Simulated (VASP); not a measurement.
# LuNiC2: cell size against the level of theory

How close do the usual functionals, with and without dispersion, come to the cell of LuNiC2? The levels: LDA, PBEsol, r2SCAN, r2SCAN + rVV10, optB88-vdW, SCAN, r2SCAN + D4 and AM05. LASPH is on for some levels and off for others; the table marks which. The start is a computed cell from the Materials Project.

Calculated with VASP 6.6.1; LDA, spin-polarised from a ferromagnetic start (one magnetic atom a cell), 4f electrons in the core; plane waves and PAW (Lu_3, Ni, C), in the first sound run; inputs show where later runs differ.

Experimental background.

“Single crystal study of the charge density wave metal LuNiC2” (2018, arxiv:1802.02061) reports for LuNiC2, orthorhombic CeNiC2-type average structure, by single crystal XRD (fragment of annealed sample, superstructure reflections disregarded, 298 K): lattice constant a (a, Amm2 setting) 3.4506 ± 0.0002 Å [average parent cell measured below the CDW transition; superstructure modulation ignored]; lattice constant b (b, Amm2 setting) 4.4787 ± 0.0002 Å [average parent cell measured below the CDW transition; superstructure modulation ignored]; lattice constant c (c, Amm2 setting) 5.9857 ± 0.0003 Å [average parent cell measured below the CDW transition; superstructure modulation ignored].

Report form: the programs' logs are mostly left out.

### Step 1. The starting structure

Before any relaxation, the start is as follows. The structure is orthorhombic, space group Amm2 (No. 38). Conventional cell: a = 3.448 Å, b = 4.457 Å, c = 5.914 Å, α = 90.00°, β = 90.00°, γ = 90.00°. Nearest to Lu lie 8 C at 2.56 to 2.60 Å. Nearest to Ni lie 4 C at 1.91 to 1.96 Å. Nearest to C lie 1 C at 1.37 Å and 2 Ni at 1.91 to 1.96 Å and 4 Lu at 2.56 to 2.60 Å. Farther neighbours are not listed.

As a file:

```cif
data_structure
_symmetry_space_group_name_H-M 'P 1'
_symmetry_Int_Tables_number 1
_cell_length_a 3.4477
_cell_length_b 3.7026
_cell_length_c 3.7026
_cell_angle_alpha 74.003
_cell_angle_beta 90.000
_cell_angle_gamma 90.000
_cell_volume 45.44
loop_
_atom_site_label
_atom_site_type_symbol
_atom_site_fract_x
_atom_site_fract_y
_atom_site_fract_z
_atom_site_occupancy
Lu1 Lu 0.00000 0.99823 0.99823 1
Ni2 Ni 0.50000 0.38891 0.38891 1
C3 C 0.50000 0.85307 0.54479 1
C4 C 0.50000 0.54479 0.85307 1
```

### Step 2. Relaxation with LDA

Properties are meant for the cell that this level of theory prefers, so cell and atoms are relaxed first (ISIF = 3) until forces and stress are small; EDIFFG sets the threshold. LDA, the lowest rung, knows the local density alone.

File INCAR:

```
SYSTEM = LuNiC2
PREC = Accurate
ENCUT = 560
EDIFF = 1E-06
NELM = 100
ISMEAR = -1
SIGMA = 0.05
LREAL = .FALSE.
ALGO = Normal
GGA = CA
NBANDS = 21
ISPIN = 2
MAGMOM = 0 1 0 0
LMAXMIX = 4
LORBIT = 11
LWAVE = .FALSE.
LCHARG = .FALSE.
KPAR = 4
IBRION = 2
NSW = 60
ISIF = 3
EDIFFG = -0.01
```

File POSCAR:

```
LuNiC2
1.0
    3.4477031900      0.0000000000      0.0000000000
    0.0000000000      2.2283648400      2.9569991500
    0.0000000000     -2.2283648400      2.9569991500
Lu Ni C
1 1 2
Direct
    0.0000000000      0.9982328700      0.9982328700
    0.5000000000      0.3889052300      0.3889052300
    0.5000000000      0.8530720600      0.5447908500
    0.5000000000      0.5447908500      0.8530720600
```

File KPOINTS:

```
Automatic mesh
0
Gamma
8 8 8
0 0 0
```

Potentials, in the order of the species: Lu_3, Ni and C (PBE family, release 64).

Launch:

```
$ mpirun -np 4 vasp_std
```

Elapsed: 6.7 min, on 4 MPI ranks of AMD EPYC 7R13 (Zen 3), shared host; peak memory 1.2 GiB; 26 min of CPU time.

The data set Lu_3 holds the 4f electrons frozen in the core, so no f bands or f moments appear. The moments of the start collapse, so the state is non-magnetic; other starts or orders were not tried. The PAW data sets were made with PBE, a small mismatch for LDA. The run keeps the 4 symmetry operations of its start, so it cannot find a distortion of lower symmetry.

The steps of the relaxation:

```
step  energy less that of the first step (eV)  largest force (eV/Å)  pressure (GPa)  volume (Å³)
   1                                   0.0000                0.1420           -7.97        45.44
   2                                   0.0331                1.3091           11.83        41.82
   3                                  -0.0412                0.5045           -0.27        43.85
   4                                  -0.0231                1.3504            0.52        43.13
   5                                  -0.0469                0.1454           -0.15        43.62
   6                                  -0.0494                0.0453            0.16        43.47
   7                                  -0.0494                0.0645            0.16        43.44
   8                                  -0.0494                0.0690            0.20        43.43
   9                                  -0.0496                0.0149           -0.14        43.49
  10                                  -0.0496                0.0123           -0.07        43.47
  11                                  -0.0496                0.0117           -0.18        43.47
  12                                  -0.0496                0.0463            0.17        43.43
  13                                  -0.0496                0.0082            0.03        43.46
```

```
conventional cell, symmetrised  before  after  change
                         a (Å)   3.448  3.371  -2.2 %
                         b (Å)   4.457  4.427  -0.7 %
                         c (Å)   5.914  5.824  -1.5 %
              volume (Å³/atom)   11.36  10.87  -4.3 %
```

Final coordinates:

```xyz
4
Lattice="3.3713 0.0000 0.0000 0.0000 2.2134 2.9122 0.0000 -2.2134 2.9122" Properties=species:S:1:pos:R:3 pbc="T T T"
Lu    0.0000    0.0000    5.8151
Ni    1.6856    0.0000    2.2605
C     1.6856    0.6848    4.0728
C     1.6856   -0.6848    4.0728
```

This step gave:

```yaml
electrons: 27
bands: 21
irreducible_k_points: 105
symmetry_operations: 4
free_energy_toten: -33.77 eV
energy_at_zero_smearing: -33.76 eV
fermi_energy: 7.015 eV
pressure: 0.02785 GPa
metallic: yes
scf_cycles_over_all_ionic_steps: 98
```

The spin moment in the PAW sphere vanishes on all atoms.

It ends with a largest force of 0.008 eV/Å and a pressure of 0.03 GPa. The conventional cell has a = 3.371, b = 4.427 and c = 5.824 Å.

### Step 3. Relaxation with PBEsol

This step: PBEsol, spin-polarised from a ferromagnetic start (one magnetic atom a cell), 4f electrons in the core; plane waves and PAW (Lu_3, Ni, C) (VASP 6.6.1).

PBEsol restores the gradient expansion of exchange and is tuned for the cells of solids.

INCAR, as its differences from that of step 2:

```diff
@@ -9,3 +9,3 @@
 ALGO = Normal
-GGA = CA
+GGA = PS
 NBANDS = 21
```

POSCAR is that of step 2.

KPOINTS is that of step 2.

Launch:

```
$ mpirun -np 4 vasp_std
```

The job ended after 5.7 min (4 MPI ranks; peak memory 1.3 GiB; 23 min of CPU time).

LASPH is off, so gradient terms of the non-spherical density inside the spheres are left out; for open d or f shells this can shift gaps and moments. The PAW data sets were made with PBE, which is usual practice but a small mismatch for other functionals.

Step by step:

| step | energy less that of the first step (eV) | largest force (eV/Å) | pressure (GPa) | volume (Å³) |
| --- | --- | --- | --- | --- |
| 1 | 0.0000 | 0.2219 | -3.04 | 45.44 |
| 2 | -0.0028 | 0.4385 | 2.40 | 44.03 |
| 3 | -0.0094 | 0.1357 | -0.22 | 44.66 |
| 4 | -0.0099 | 0.2455 | 0.82 | 44.45 |
| 5 | -0.0104 | 0.0907 | 0.47 | 44.53 |
| 6 | -0.0109 | 0.0387 | -0.13 | 44.54 |
| 7 | -0.0110 | 0.0396 | 0.00 | 44.54 |
| 8 | -0.0110 | 0.0113 | -0.01 | 44.54 |
| 9 | -0.0110 | 0.0124 | -0.01 | 44.54 |
| 10 | -0.0110 | 0.0111 | 0.03 | 44.54 |
| 11 | -0.0110 | 0.0043 | -0.17 | 44.54 |
| 12 | -0.0110 | 0.0059 | 0.25 | 44.54 |
| 13 | -0.0110 | 0.0041 | -0.16 | 44.54 |
| 14 | -0.0110 | 0.0064 | 0.06 | 44.54 |

```
conventional cell, symmetrised  before  after  change
                         a (Å)   3.448  3.405  -1.2 %
                         b (Å)   4.457  4.456  -0.0 %
                         c (Å)   5.914  5.870  -0.7 %
              volume (Å³/atom)   11.36  11.13  -2.0 %
```

Final coordinates:

```xyz
4
Lattice="3.4054 0.0000 0.0000 0.0000 2.2281 2.9350 0.0000 -2.2281 2.9350" Properties=species:S:1:pos:R:3 pbc="T T T"
Lu    0.0000    0.0000    5.8603
Ni    1.7027    0.0000    2.2781
C     1.7027    0.6891    4.1048
C     1.7027   -0.6891    4.1048
```

Numbers from this step:

* free energy (TOTEN): -31.97 eV
* energy at zero smearing: -31.96 eV
* Fermi energy: 6.980 eV
* pressure: 0.05590 GPa
* SCF cycles over all ionic steps: 78

It ends at 11.13 Å³/atom, -2.0 % from the start, with 0.06 GPa left. The conventional cell has a = 3.405, b = 4.456 and c = 5.870 Å.

### Step 4. Relaxation with r2SCAN

This step: r2SCAN, spin-polarised from a ferromagnetic start (one magnetic atom a cell), 4f electrons in the core; plane waves and PAW (Lu_3, Ni, C) (VASP 6.6.1).

r2SCAN adds the kinetic-energy density, costs more than a GGA and is run with LASPH.

INCAR, as its differences from that of step 3:

```diff
@@ -9,3 +9,4 @@
 ALGO = Normal
-GGA = PS
+METAGGA = R2SCAN
+LASPH = .TRUE.
 NBANDS = 21
```

POSCAR is that of step 3.

KPOINTS is that of step 3.

Launch:

```
$ mpirun -np 4 vasp_std
```

Run time: 17 min. Hardware: 4 MPI ranks; peak memory 1.3 GiB.

Little changed from the start: no atom moved by 0.005 Å and no cell edge by 0.1 %.

It ends at 11.37 Å³/atom, +0.1 % from the start, with 0.05 GPa left. The conventional cell has a = 3.448, b = 4.459 and c = 5.916 Å.

### Step 5. Relaxation with r2SCAN + rVV10

This step: r2SCAN with rVV10, spin-polarised from a ferromagnetic start (one magnetic atom a cell), 4f electrons in the core; plane waves and PAW (Lu_3, Ni, C) (VASP 6.6.1).

LUSE_VDW switches on a nonlocal correlation term for dispersion.

INCAR, as its differences from that of step 4:

```diff
@@ -10,2 +10,6 @@
 METAGGA = R2SCAN
+LUSE_VDW = .TRUE.
+IVDW_NL = 2
+BPARAM = 11.95
+CPARAM = 0.0093
 LASPH = .TRUE.
```

POSCAR is that of step 4.

KPOINTS is that of step 4.

Launch:

```
$ mpirun -np 4 vasp_std
```

Run time: 21 min. Hardware: 4 MPI ranks; peak memory 1.8 GiB; 85 min of CPU time.

Relaxation path:

```
step  energy less that of the first step (eV)  largest force (eV/Å)  pressure (GPa)  volume (Å³)
   1                                   0.0000                0.0340           -0.98        45.44
   2                                  -0.0010                0.0453            0.90        44.98
   3                                  -0.0013                0.0359            0.35        45.11
   4                                  -0.0012                0.0327            0.06        45.17
   5                                  -0.0013                0.1338           -0.16        45.14
   6                                  -0.0014                0.0690           -0.09        45.15
   7                                  -0.0014                0.0473           -0.09        45.16
   8                                  -0.0015                0.0183            0.10        45.10
   9                                  -0.0015                0.0102            0.03        45.11
  10                                  -0.0015                0.0065            0.01        45.12
```

```csv
"conventional cell, symmetrised",before,after,change
a (Å),3.448,3.431,-0.5 %
b (Å),4.457,4.454,-0.1 %
c (Å),5.914,5.904,-0.2 %
volume (Å³/atom),11.36,11.28,-0.7 %
```

The relaxed structure:

```xyz
4
Lattice="3.4314 0.0000 0.0000 0.0000 2.2268 2.9521 0.0000 -2.2268 2.9521" Properties=species:S:1:pos:R:3 pbc="T T T"
Lu    0.0000    0.0000    5.8943
Ni    1.7157    0.0000    2.2955
C     1.7157    0.6870    4.1267
C     1.7157   -0.6870    4.1267
```

It ends at 11.28 Å³/atom, -0.7 % from the start, with 0.01 GPa left. The conventional cell has a = 3.431, b = 4.454 and c = 5.904 Å. Against plain r2SCAN, the dispersion term moves a by -0.5 %, b by -0.1 % and c by -0.2 %.

### Step 6. Relaxation with optB88-vdW

This step: optB88-vdW, spin-polarised from a ferromagnetic start (one magnetic atom a cell), 4f electrons in the core; plane waves and PAW (Lu_3, Ni, C) (VASP 6.6.1).

optB88-vdW pairs nonlocal correlation with a B88-type exchange refitted to the binding of molecular dimers.

INCAR, as its differences from that of step 5:

```diff
@@ -9,7 +9,7 @@
 ALGO = Normal
-METAGGA = R2SCAN
+GGA = BO
+AGGAC = 0
 LUSE_VDW = .TRUE.
-IVDW_NL = 2
-BPARAM = 11.95
-CPARAM = 0.0093
+PARAM1 = 0.1833333333
+PARAM2 = 0.22
 LASPH = .TRUE.
```

POSCAR is that of step 5.

KPOINTS is that of step 5.

Launch:

```
$ mpirun -np 4 vasp_std
```

Wall time 7.2 min (4 MPI ranks); peak memory 2 GiB.

It ends at 11.52 Å³/atom, +1.4 % from the start, with -0.04 GPa left. The conventional cell has a = 3.445, b = 4.485 and c = 5.967 Å.

### Step 7. Relaxation with SCAN

This step: SCAN, spin-polarised from a ferromagnetic start (one magnetic atom a cell), 4f electrons in the core; plane waves and PAW (Lu_3, Ni, C) (VASP 6.6.1).

SCAN adds the kinetic-energy density; it is numerically more delicate than r2SCAN.

INCAR, as its differences from that of step 6:

```diff
@@ -9,7 +9,3 @@
 ALGO = Normal
-GGA = BO
-AGGAC = 0
-LUSE_VDW = .TRUE.
-PARAM1 = 0.1833333333
-PARAM2 = 0.22
+METAGGA = SCAN
 LASPH = .TRUE.
```

POSCAR is that of step 6.

KPOINTS is that of step 6.

Launch:

```
$ mpirun -np 4 vasp_std
```

Elapsed: 24 min, on 4 MPI ranks; peak memory 1.3 GiB; 1.6 h of CPU time.

It ends at 11.24 Å³/atom, -1.0 % from the start, with 0.03 GPa left. The conventional cell has a = 3.432, b = 4.432 and c = 5.912 Å.

### Step 8. Relaxation with r2SCAN + D4

This step: r2SCAN with D4, spin-polarised from a ferromagnetic start (one magnetic atom a cell), 4f electrons in the core; plane waves and PAW (Lu_3, Ni, C) (VASP 6.6.1).

A dispersion term adds the long-range attraction that semilocal functionals lack. D4 lets the coefficients depend on atomic charges too.

INCAR, as its differences from that of step 7:

```diff
@@ -9,3 +9,8 @@
 ALGO = Normal
-METAGGA = SCAN
+METAGGA = R2SCAN
+IVDW = 13
+VDW_S6 = 1
+VDW_S8 = 0.6018749
+VDW_A1 = 0.51559235
+VDW_A2 = 5.77342911
 LASPH = .TRUE.
```

POSCAR is that of step 7.

KPOINTS is that of step 7.

Launch:

```
$ mpirun -np 4 vasp_std
```

Elapsed: 17 min, on 4 MPI ranks; peak memory 1.3 GiB.

Dispersion corrections of this kind ignore metallic screening and tend to overbind metals.

It ends at 11.27 Å³/atom, -0.8 % from the start, with 0.05 GPa left. The conventional cell has a = 3.433, b = 4.452 and c = 5.901 Å. Against plain r2SCAN, the dispersion term moves a by -0.5 %, b by -0.2 % and c by -0.2 %.

### Step 9. Relaxation with AM05

This step: AM05, spin-polarised from a ferromagnetic start (one magnetic atom a cell), 4f electrons in the core; plane waves and PAW (Lu_3, Ni, C) (VASP 6.6.1).

AM05 is built from the electron gas and the surface model, and does well on lattice constants.

INCAR, as its differences from that of step 8:

```diff
@@ -9,9 +9,3 @@
 ALGO = Normal
-METAGGA = R2SCAN
-IVDW = 13
-VDW_S6 = 1
-VDW_S8 = 0.6018749
-VDW_A1 = 0.51559235
-VDW_A2 = 5.77342911
-LASPH = .TRUE.
+GGA = AM
 NBANDS = 21
```

POSCAR is that of step 8.

KPOINTS is that of step 8.

Launch:

```
$ mpirun -np 4 vasp_std
```

The job ended after 3.8 min (4 MPI ranks; peak memory 1.3 GiB).

It ends at 11.10 Å³/atom, -2.3 % from the start, with -0.01 GPa left. The conventional cell has a = 3.400, b = 4.456 and c = 5.862 Å.

### Step 10. The cells as a table

This step: relaxed cells at several levels; plane waves and PAW (VASP 6.6.1).

Derived from the runs above.

Lengths are those of the conventional cell; cost is the wall time of each run, as given at its step, times its ranks, without the set-up around it; LASPH differs between rows, which moves results and costs too. Results by level, by row:

```
         level  volume (Å³/atom)  change from the start (%)  a (Å)  b (Å)  c (Å)  largest site moment (μB)  cost (core minutes)  LASPH
           LDA             10.87                       -4.3  3.371  4.427  5.824                         0                 26.6    off
        PBEsol             11.13                         -2  3.405  4.456   5.87                         0                 22.9    off
        r2SCAN             11.37                        0.1  3.448  4.459  5.916                         0                 69.6     on
r2SCAN + rVV10             11.28                       -0.7  3.431  4.454  5.904                         0                 85.8     on
    optB88-vdW             11.52                        1.4  3.445  4.485  5.967                         0                 28.7     on
          SCAN             11.24                         -1  3.432  4.432  5.912                         0                 95.4     on
   r2SCAN + D4             11.27                       -0.8  3.433  4.452  5.901                         0                 69.7     on
          AM05              11.1                       -2.3    3.4  4.456  5.862                         0                 15.1    off
```

### Step 11. Summary of results

| Quantity | Value |
| --- | --- |
| volume, LDA | 10.87 Å³/atom |
| volume, PBEsol | 11.13 Å³/atom |
| volume, r2SCAN | 11.37 Å³/atom |
| volume, r2SCAN + rVV10 | 11.28 Å³/atom |
| volume, optB88-vdW | 11.52 Å³/atom |
| volume, SCAN | 11.24 Å³/atom |
| volume, r2SCAN + D4 | 11.27 Å³/atom |
| volume, AM05 | 11.10 Å³/atom |

In words: For LuNiC2 the levels give volumes between 10.87 Å³/atom (LDA) and 11.52 Å³/atom (optB88-vdW), a spread of 6.0 %, while the cost of the finished runs spans a factor of 6.3. Within 1 % of experiment on every length: optB88-vdW. The nearest, optB88-vdW, is among the cheap ones. Thermal and zero-point expansion, often some tenths of a per cent in length, bear on this order: with the measured lengths lowered by an assumed 0.4 % the nearest is still optB88-vdW. The costs hold the number of ionic steps as well as the price of the functional. The closing table has room for seven levels; AM05 stands in the table of levels alone. All runs lost the moments they were started with, so they describe a non-magnetic state; an order that doesn't fit this cell would change the volume. Adding rVV10 to r2SCAN changes the volume by -0.8 % (a by -0.5 %, b by -0.1 % and c by -0.2 %). Adding D4 to r2SCAN changes the volume by -0.9 % (a by -0.5 %, b by -0.2 % and c by -0.2 %). Pairwise corrections of the D and TS kind ignore the screening in a metal, so they may overbind here. Within 0.02 Å all end in space group Amm2; the runs can't lower the symmetry of the start. Only the typed magnetic starts were tried, so the magnetic ground state may differ and with it the other results. LASPH is on for some levels and off for others, so differences between them are not the functional's alone. Each is a single relaxation on the plane waves of the start cell, so larger changes of volume carry a basis-set error that was not tested here.

Calculation against experiment:

| quantity | measured | LDA | PBEsol | r2SCAN | r2SCAN + rVV10 | optB88-vdW | SCAN | r2SCAN + D4 |
| --- | --- | --- | --- | --- | --- | --- | --- | --- |
| lattice constant a (Å) | 3.4506 | 3.371 (-2.3 %) | 3.405 (-1.3 %) | 3.448 (-0.1 %) | 3.431 (-0.6 %) | 3.445 (-0.2 %) | 3.432 (-0.5 %) | 3.433 (-0.5 %) |
| lattice constant b (Å) | 4.4787 | 4.427 (-1.2 %) | 4.456 (-0.5 %) | 4.459 (-0.4 %) | 4.454 (-0.6 %) | 4.485 (+0.1 %) | 4.432 (-1.0 %) | 4.452 (-0.6 %) |
| lattice constant c (Å) | 5.9857 | 5.824 (-2.7 %) | 5.870 (-1.9 %) | 5.916 (-1.2 %) | 5.904 (-1.4 %) | 5.967 (-0.3 %) | 5.912 (-1.2 %) | 5.901 (-1.4 %) |

Measured values from arxiv:1802.02061 (2018).

How well it matches: For the lattice constant a, of the levels listed nearest comes r2SCAN (-0.1 %) and farthest LDA (-2.3 %). For the lattice constant b, of the levels listed nearest comes optB88-vdW (+0.1 %) and farthest LDA (-1.2 %). For the lattice constant c, of the levels listed nearest comes optB88-vdW (-0.3 %) and farthest LDA (-2.7 %). The magnetic state of these runs (no moments) need not be that of the sample, so the match is not graded. Zero-point motion and thermal expansion (measured at up to 298 K) are not in the computed lattice constants.

[Lines on the potential files, build, host, timing and source positions are cut from VASP's logs without a mark.]

[Logs are printed without paths, hosts, clocks, repeated set-up lines and the standing remarks that a program may print on its own settings, such as how far it seeks lower states.]

[Hosts, paths, dates, database ids (printed as entryN), source tags and the programs' standing remarks are cut or masked in the printed files.]

[A measured line is paired with the nearest computed mode of its activity, which favours agreement.]

[In band tables of VASP the shares of atoms and orbitals are scaled to a sum of 1 inside the atoms' spheres.]
